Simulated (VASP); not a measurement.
# CrPbO3 (Pm-3m) in VASP: further runs, part 2 of 2

VASP 6.6.1. The steps go on from the part before.

### 4 Single point, PBEsol, collinear spin, ferromagnetic start

This run uses another cell than the first one, of 11.21 Å³/atom.

File INCAR:

```
ALGO     = Normal         # electronic algorithm
EDIFF    = 1E-6           # SCF threshold, eV
ENCUT    = 600            # plane-wave cutoff, eV
GGA      = PS             # functional
GGA_COMPAT= False        
ISIF     = 2              # what is computed and relaxed
ISMEAR   = -1             # smearing method
ISPIN    = 2              # spin polarisation
LASPH    = True           # aspherical terms in the spheres
LCHARG   = False          # write CHGCAR
LMAXMIX  = 4              # l up to which the mixer works
LORBIT   = 11             # projections on sites
LREAL    = False          # projectors in reciprocal space
LWAVE    = False          # write WAVECAR
MAGMOM   = 3.9 0 0 0 0    # initial moments
NBANDS   = 34             # bands
NELM     = 200            # most SCF steps
PREC     = Accurate       # precision mode
SIGMA    = 0.1            # smearing width, eV
```

File KPOINTS:

```
k-points
0
Gamma
  6 6 6
```

File POSCAR:

```
CrPbO3
1.0
    3.8268252664      0.0000000000      0.0000000000
    0.0000000000      3.8268252664      0.0000000000
    0.0000000000      0.0000000000      3.8268252664
Cr Pb O
1 1 3
Direct
    0.0000000000      0.0000000000      0.0000000000
    0.5000000000      0.5000000000      0.5000000000
    0.0000000000      0.0000000000      0.5000000000
    0.0000000000      0.5000000000      0.0000000000
    0.5000000000      0.0000000000      0.0000000000
```

Potentials or basis: VASP PAW PBE potentials, release 64 (Cr_pv, Pb_d, O).

Launch:

```sh
$ cat potpaw_PBE.64/Cr_pv/POTCAR potpaw_PBE.64/Pb_d/POTCAR potpaw_PBE.64/O/POTCAR > POTCAR
$ mpirun -np 1 vasp_std > vasp.out
```

OUTCAR:

```text
EDIFF = 1E-6
   ENCUT = 600
   GGA = PS
   ISIF = 2
   ISMEAR = -1
   ISPIN = 2
   LASPH = True
   LORBIT = 11
   LREAL = False
   NELM = 200
   PREC = Accurate

 ion  position               nearest neighbor table
   1  0.000  0.000  0.000-   3 1.91   4 1.91   5 1.91   3 1.91   4 1.91   5 1.91   2 3.31   2 3.31
                             2 3.31   2 3.31   2 3.31   2 3.31   2 3.31   2 3.31
   2  0.500  0.500  0.500-   3 2.71   4 2.71   5 2.71   4 2.71   5 2.71   3 2.71   5 2.71   5 2.71
                             3 2.71   4 2.71   4 2.71   3 2.71   1 3.31   1 3.31   1 3.31   1 3.31
   3  0.000  0.000  0.500-   1 1.91   1 1.91   2 2.71   2 2.71   2 2.71   2 2.71
   4  0.000  0.500  0.000-   1 1.91   1 1.91   2 2.71   2 2.71   2 2.71   2 2.71
   5  0.500  0.000  0.000-   1 1.91   1 1.91   2 2.71   2 2.71   2 2.71   2 2.71

  LATTYP: Found a simple cubic cell.
 ALAT       =     3.8268252664

  Lattice vectors:

 A1 = (   3.8268252664,   0.0000000000,   0.0000000000)
 A2 = (   0.0000000000,   3.8268252664,   0.0000000000)
 A3 = (   0.0000000000,   0.0000000000,   3.8268252664)

Analysis of symmetry for initial positions (statically):
=====================================================================
 Subroutine PRICEL returns:
 Original cell was already a primitive cell.
[... 1683 lines left out ...]
  Total        0.0166044      0.0166044      0.0166044      0.0000000      0.0000000     -0.0000000
  in kB        0.4746993      0.4746993      0.4746993      0.0000000      0.0000000     -0.0000000
  external PRESSURE =       0.4746993 kB  Pullay stress =       0.0000000 kB

 VOLUME and BASIS-vectors are now :
 -----------------------------------------------------------------------------
  energy-cutoff  :      600.00
  volume of cell :       56.04
      direct lattice vectors                 reciprocal lattice vectors
     3.826825266  0.000000000  0.000000000     0.261313211  0.000000000  0.000000000
     0.000000000  3.826825266  0.000000000     0.000000000  0.261313211  0.000000000
     0.000000000  0.000000000  3.826825266     0.000000000  0.000000000  0.261313211

 POSITION                                       TOTAL-FORCE (eV/Angst)
 -----------------------------------------------------------------------------------
      0.00000      0.00000      0.00000         0.000000      0.000000      0.000000
      1.91341      1.91341      1.91341         0.000000      0.000000      0.000000
      0.00000      0.00000      1.91341         0.000000      0.000000      0.000000
      0.00000      1.91341      0.00000         0.000000      0.000000      0.000000
      1.91341      0.00000      0.00000         0.000000      0.000000      0.000000
 -----------------------------------------------------------------------------------
    total drift:                                0.000000      0.000000     -0.000000

  FREE ENERGIE OF THE ION-ELECTRON SYSTEM (eV)
  ---------------------------------------------------
  free  energy   TOTEN  =       -37.7712885594 eV

  energy  without entropy=      -37.6860386663  energy(sigma->0) =      -37.72866361

 total charge

# of ion       s       p       d       tot
------------------------------------------
    1        0.343   6.452   4.061  10.856
    2        1.510   0.386   9.873  11.768
    3        1.564   3.422   0.000   4.986
    4        1.564   3.422   0.000   4.986
    5        1.564   3.422   0.000   4.986
--------------------------------------------------
tot          6.545  17.103  13.934  37.582

 magnetization (x)

# of ion       s       p       d       tot
------------------------------------------
    1        0.006   0.012   1.896   1.914
    2       -0.023   0.014  -0.000  -0.009
    3       -0.001  -0.009   0.000  -0.010
    4       -0.001  -0.009   0.000  -0.010
    5       -0.001  -0.009   0.000  -0.010
--------------------------------------------------
tot         -0.019  -0.001   1.895   1.875
```

OSZICAR:

```text
N       E                     dE             d eps       ncg     rms          rms(c)
DAV:   1     0.566163374739E+03    0.56616E+03   -0.24003E+04  2720   0.174E+03
DAV:   2     0.136106854892E+02   -0.55255E+03   -0.50551E+03  2880   0.477E+02
DAV:   3    -0.446556403793E+02   -0.58266E+02   -0.56181E+02  3182   0.166E+02
DAV:   4    -0.466908186210E+02   -0.20352E+01   -0.20245E+01  3278   0.314E+01
DAV:   5    -0.467474203744E+02   -0.56602E-01   -0.56541E-01  3612   0.559E+00    0.326E+01
DAV:   6    -0.433790937458E+02    0.33683E+01   -0.66635E+01  3356   0.602E+01    0.350E+01
DAV:   7    -0.395966169366E+02    0.37825E+01   -0.82894E+01  3008   0.717E+01    0.139E+01
DAV:   8    -0.381587894474E+02    0.14378E+01   -0.35736E+00  3016   0.135E+01    0.595E+00
DAV:   9    -0.377672975339E+02    0.39149E+00   -0.11866E+00  3244   0.767E+00    0.221E+00
DAV:  10    -0.377731716128E+02   -0.58741E-02   -0.13132E-01  3130   0.226E+00    0.116E+00
DAV:  11    -0.377744454825E+02   -0.12739E-02   -0.54954E-02  3358   0.171E+00    0.759E-01
DAV:  12    -0.377713288168E+02    0.31167E-02   -0.16023E-02  3304   0.114E+00    0.227E-01
DAV:  13    -0.377712846513E+02    0.44165E-04   -0.14503E-03  3410   0.263E-01    0.766E-02
DAV:  14    -0.377712951091E+02   -0.10458E-04   -0.12211E-04  3446   0.790E-02    0.383E-02
DAV:  15    -0.377712874332E+02    0.76759E-05   -0.80389E-05  3078   0.708E-02    0.150E-02
DAV:  16    -0.377712885996E+02   -0.11664E-05   -0.69389E-06  2800   0.271E-02    0.449E-03
DAV:  17    -0.377712885594E+02    0.40244E-07   -0.95412E-07  1634   0.882E-03
   1 F= -.37771289E+02 E0= -.37728664E+02  d E =-.852499E-01  mag=     1.9825
```

It took 1.9 min on 1 thread of Oxide Virtual Turin-like, shared host; peak memory 0.21 GiB.

What came out:

```
Free energy                                           : -37.7713 eV
Pressure                                              : 0.0 GPa
Band gap on the k mesh                                : zero (filled and empty bands overlap)
Net moment                                            : 1.98 μB per cell
Site moments                                          : Cr +1.91; Pb -0.01; O -0.01 μB
Valence electrons inside the program's atomic spheres : Cr 10.86; Pb 11.77; O 4.99
```

Caveat: the PAW data sets were made with another functional, which shifts forces and pressure a little; spin-orbit coupling is left out, which moves the levels of the heavy elements; a cell with one magnetic atom can't hold antiferromagnetic order, which such compounds often take; semilocal functionals often make such compounds metallic where correlation or magnetic order opens a gap, which also shifts bond lengths.

### 5 Relaxation of cell and atoms, PBEsol, collinear spin, ferromagnetic start

This run uses another cell than the first one, of 12.02 Å³/atom.

File INCAR:

```
PREC = Accurate ; ENCUT = 600
EDIFF = 1E-7 ; ISMEAR = -1
SIGMA = 0.1 ; LREAL = F
LASPH = T ; NELM = 200
ALGO = Normal ; ISIF = 3
LWAVE = F ; LCHARG = F
ISPIN = 2 ; MAGMOM = 3.9 0 0 0 0
LORBIT = 11 ; LMAXMIX = 4
GGA = PS ; IBRION = 2
NSW = 80 ; EDIFFG = -0.02
GGA_COMPAT = F ; NELMIN = 4
```

File KPOINTS:

```
regular mesh
0
Gamma
  6 6 6
```

POSCAR: that of step 4 with these lines changed.

```diff
@@ -2,5 +2,5 @@
 1.0
-    3.8268252664      0.0000000000      0.0000000000
-    0.0000000000      3.8268252664      0.0000000000
-    0.0000000000      0.0000000000      3.8268252664
+    3.9170600000      0.0000000000      0.0000000000
+    0.0000000000      3.9170600000      0.0000000000
+    0.0000000000      0.0000000000      3.9170600000
 Cr Pb O
```

Potentials or basis: VASP PAW PBE potentials, release 64 (Cr_pv, Pb_d, O).

Launch:

```sh
$ cat potpaw_PBE.64/Cr_pv/POTCAR potpaw_PBE.64/Pb_d/POTCAR potpaw_PBE.64/O/POTCAR > POTCAR
$ mpirun -np 1 vasp_std > vasp.out
```

OUTCAR:

```text
PREC = Accurate
   ENCUT = 600
   EDIFF = 1E-7
   ISMEAR = -1
   LREAL = F
   LASPH = T
   NELM = 200
   ISIF = 3
   ISPIN = 2
   LORBIT = 11
   GGA = PS
   IBRION = 2
   NSW = 80
   EDIFFG = -0.02
   NELMIN = 4

 ion  position               nearest neighbor table
   1  0.000  0.000  0.000-   3 1.96   4 1.96   5 1.96   3 1.96   4 1.96   5 1.96   2 3.39   2 3.39
                             2 3.39   2 3.39   2 3.39   2 3.39   2 3.39   2 3.39
   2  0.500  0.500  0.500-   3 2.77   4 2.77   5 2.77   4 2.77   5 2.77   3 2.77   5 2.77   5 2.77
                             3 2.77   4 2.77   4 2.77   3 2.77   1 3.39   1 3.39   1 3.39   1 3.39
   3  0.000  0.000  0.500-   1 1.96   1 1.96   2 2.77   2 2.77   2 2.77   2 2.77
   4  0.000  0.500  0.000-   1 1.96   1 1.96   2 2.77   2 2.77   2 2.77   2 2.77
   5  0.500  0.000  0.000-   1 1.96   1 1.96   2 2.77   2 2.77   2 2.77   2 2.77

  LATTYP: Found a simple cubic cell.
 ALAT       =     3.9170600000

[... 294 lines left out ...]
  band No.  band energies     occupation
      1     -37.1954      1.00000
      2     -37.1954      1.00000
      3     -37.1953      1.00000
      4     -11.9109      1.00000
      5     -10.3042      1.00000
      6     -10.3042      1.00000
[... 609 lines left out ...]
     27      12.3970      0.00000
     28      14.1210      0.00000
 Fermi energy:         7.6914863196

 spin component 2

 k-point     1 :       0.0000    0.0000    0.0000
  band No.  band energies     occupation
      1     -35.1647      1.00000
      2     -35.1647      1.00000
      3     -35.1647      1.00000
      4     -11.8675      1.00000
      5     -10.2807      1.00000
      6     -10.2807      1.00000
[... 641 lines left out ...]
  FREE ENERGIE OF THE ION-ELECTRON SYSTEM (eV)
  ---------------------------------------------------
  free  energy   TOTEN  =       -37.7810000432 eV

  energy  without entropy=      -37.6957357770  energy(sigma->0) =      -37.73836791

 reached required accuracy - stopping structural energy minimisation

 total charge

# of ion       s       p       d       tot
------------------------------------------
    1        0.342   6.451   4.061  10.854
    2        1.510   0.385   9.872  11.768
    3        1.563   3.422   0.000   4.985
    4        1.563   3.422   0.000   4.985
    5        1.563   3.422   0.000   4.985
--------------------------------------------------
tot          6.543  17.102  13.933  37.579

 magnetization (x)

# of ion       s       p       d       tot
------------------------------------------
    1        0.006   0.012   1.897   1.915
    2       -0.023   0.014  -0.000  -0.009
    3       -0.001  -0.009   0.000  -0.010
    4       -0.001  -0.009   0.000  -0.010
    5       -0.001  -0.009   0.000  -0.010
--------------------------------------------------
tot         -0.019  -0.002   1.896   1.875
```

Run time: 5.9 min. Hardware: 1 thread of Oxide Virtual Turin-like, shared host; peak memory 0.22 GiB.

Results:

```yaml
Free_energy: -37.7810 eV
Relaxed_volume: 11.22 Å³/atom
Relaxed_cell: a = 3.828 Å, b = 3.828 Å, c = 3.828 Å, α = 90.00°, β = 90.00°, γ = 90.00°
Space_group_after_relaxing_to_0.1_Å: Pm-3m (No. 221)
Energy_gained_by_relaxing: 31.5 meV/atom
Ionic_steps: 3
Pressure_after_relaxing: -0.1 GPa
Band_gap_on_the_k_mesh: zero (filled and empty bands overlap)
Net_moment: 1.98 μB per cell
Site_moments: Cr +1.92; Pb -0.01; O -0.01 μB
Valence_electrons_inside_the_program's_atomic_spheres: Cr 10.85; Pb 11.77; O 4.99
```

Step by step:
```csv
step,energy change (eV),largest force (eV/Å),pressure (GPa),volume (Å³)
1,0.0000,0.0000,-11.68,60.10
2,-0.0306,0.0000,13.17,52.80
3,-0.1576,0.0000,-0.11,56.08
```

Final structure:
```cif
data_structure
_symmetry_space_group_name_H-M 'P 1'
_symmetry_Int_Tables_number 1
_cell_length_a 3.8277
_cell_length_b 3.8277
_cell_length_c 3.8277
_cell_angle_alpha 90.000
_cell_angle_beta 90.000
_cell_angle_gamma 90.000
_cell_volume 56.08
loop_
_atom_site_label
_atom_site_type_symbol
_atom_site_fract_x
_atom_site_fract_y
_atom_site_fract_z
_atom_site_occupancy
Cr1 Cr 0.00000 0.00000 0.00000 1
Pb1 Pb 0.50000 0.50000 0.50000 1
O1 O 0.00000 0.00000 0.50000 1
O2 O 0.00000 0.50000 0.00000 1
O3 O 0.50000 0.00000 0.00000 1
```

Levels at points of the mesh, in eV from the Fermi level:
Spin up:
```csv
k point,band 21,band 22,band 23,band 24,band 25,band 26
"(0.00, 0.00, 0.00)",-2.14,-1.90,-1.90,-1.90,0.32,0.32
"(0.50, 0.00, 0.00)",-1.91,-0.64,0.03,0.03,0.32,2.06
"(0.50, 0.50, 0.00)",-1.30,0.14,0.14,0.83,1.37,4.48
"(0.50, 0.50, 0.50)",-1.36,-0.01,-0.01,-0.01,4.56,4.71
```
Spin down:
```tsv
k point	band 17	band 18	band 19	band 20	band 21	band 22	band 23	band 24	band 25	band 26
(0.00, 0.00, 0.00)	-2.58	-2.58	-2.16	-2.16	-2.16	0.22	0.22	0.22	1.56	1.56
(0.50, 0.00, 0.00)	-4.41	-2.80	-2.06	-2.06	-0.60	0.22	1.56	1.85	1.85	2.19
(0.50, 0.50, 0.00)	-3.80	-3.80	-3.77	-2.14	-1.26	1.88	1.88	2.49	2.51	4.51
(0.50, 0.50, 0.50)	-5.81	-5.81	-1.33	-1.33	-1.33	2.06	2.06	2.06	5.55	5.55
```

Caveat: the PAW data sets were made with another functional, which shifts forces and pressure a little; spin-orbit coupling is left out, which moves the levels of the heavy elements; a cell with one magnetic atom can't hold antiferromagnetic order, which such compounds often take; semilocal functionals often make such compounds metallic where correlation or magnetic order opens a gap, which also shifts bond lengths.

### 6 Summary

| task | level | potentials or basis | cell | gap on the mesh (eV) | pressure (GPa) | moment (μB) |
| --- | --- | --- | --- | --- | --- | --- |
| single point | LDA | VASP PAW LDA potentials, release 64 (Cr_pv, Pb_d, O) | a = 3.785 Å, 5 atoms | none | -2.2 | 0.72 |
| single point | PBEsol+D3(BJ) | VASP PAW PBE potentials, release 64 (Cr_pv, Pb_d, O) | a = 3.805 Å, 5 atoms | none | 0.1 | 1.97 |
| single point | PBEsol | VASP PAW PBE potentials, release 64 (Cr_pv, Pb_d, O) | a = 3.827 Å, 5 atoms | none | 0.0 | 1.98 |
| relaxation of cell and atoms | PBEsol | VASP PAW PBE potentials, release 64 (Cr_pv, Pb_d, O) | relaxed from a = 3.917 Å, 5 atoms | none | -0.1 | 1.98 |

Alike in all rows: spin collinear, ferromagnetic start; k mesh 6 × 6 × 6; cutoff (eV) 600; smearing fermi-dirac 0.1 eV.

Caveats: spin-orbit coupling is left out, which moves the levels of the heavy elements; a cell with one magnetic atom can't hold antiferromagnetic order, which such compounds often take; semilocal functionals often make such compounds metallic where correlation or magnetic order opens a gap, which also shifts bond lengths; the PAW data sets were made with another functional, which shifts forces and pressure a little (at least some runs).

Absolute energies hang on the potentials; compare differences alone.
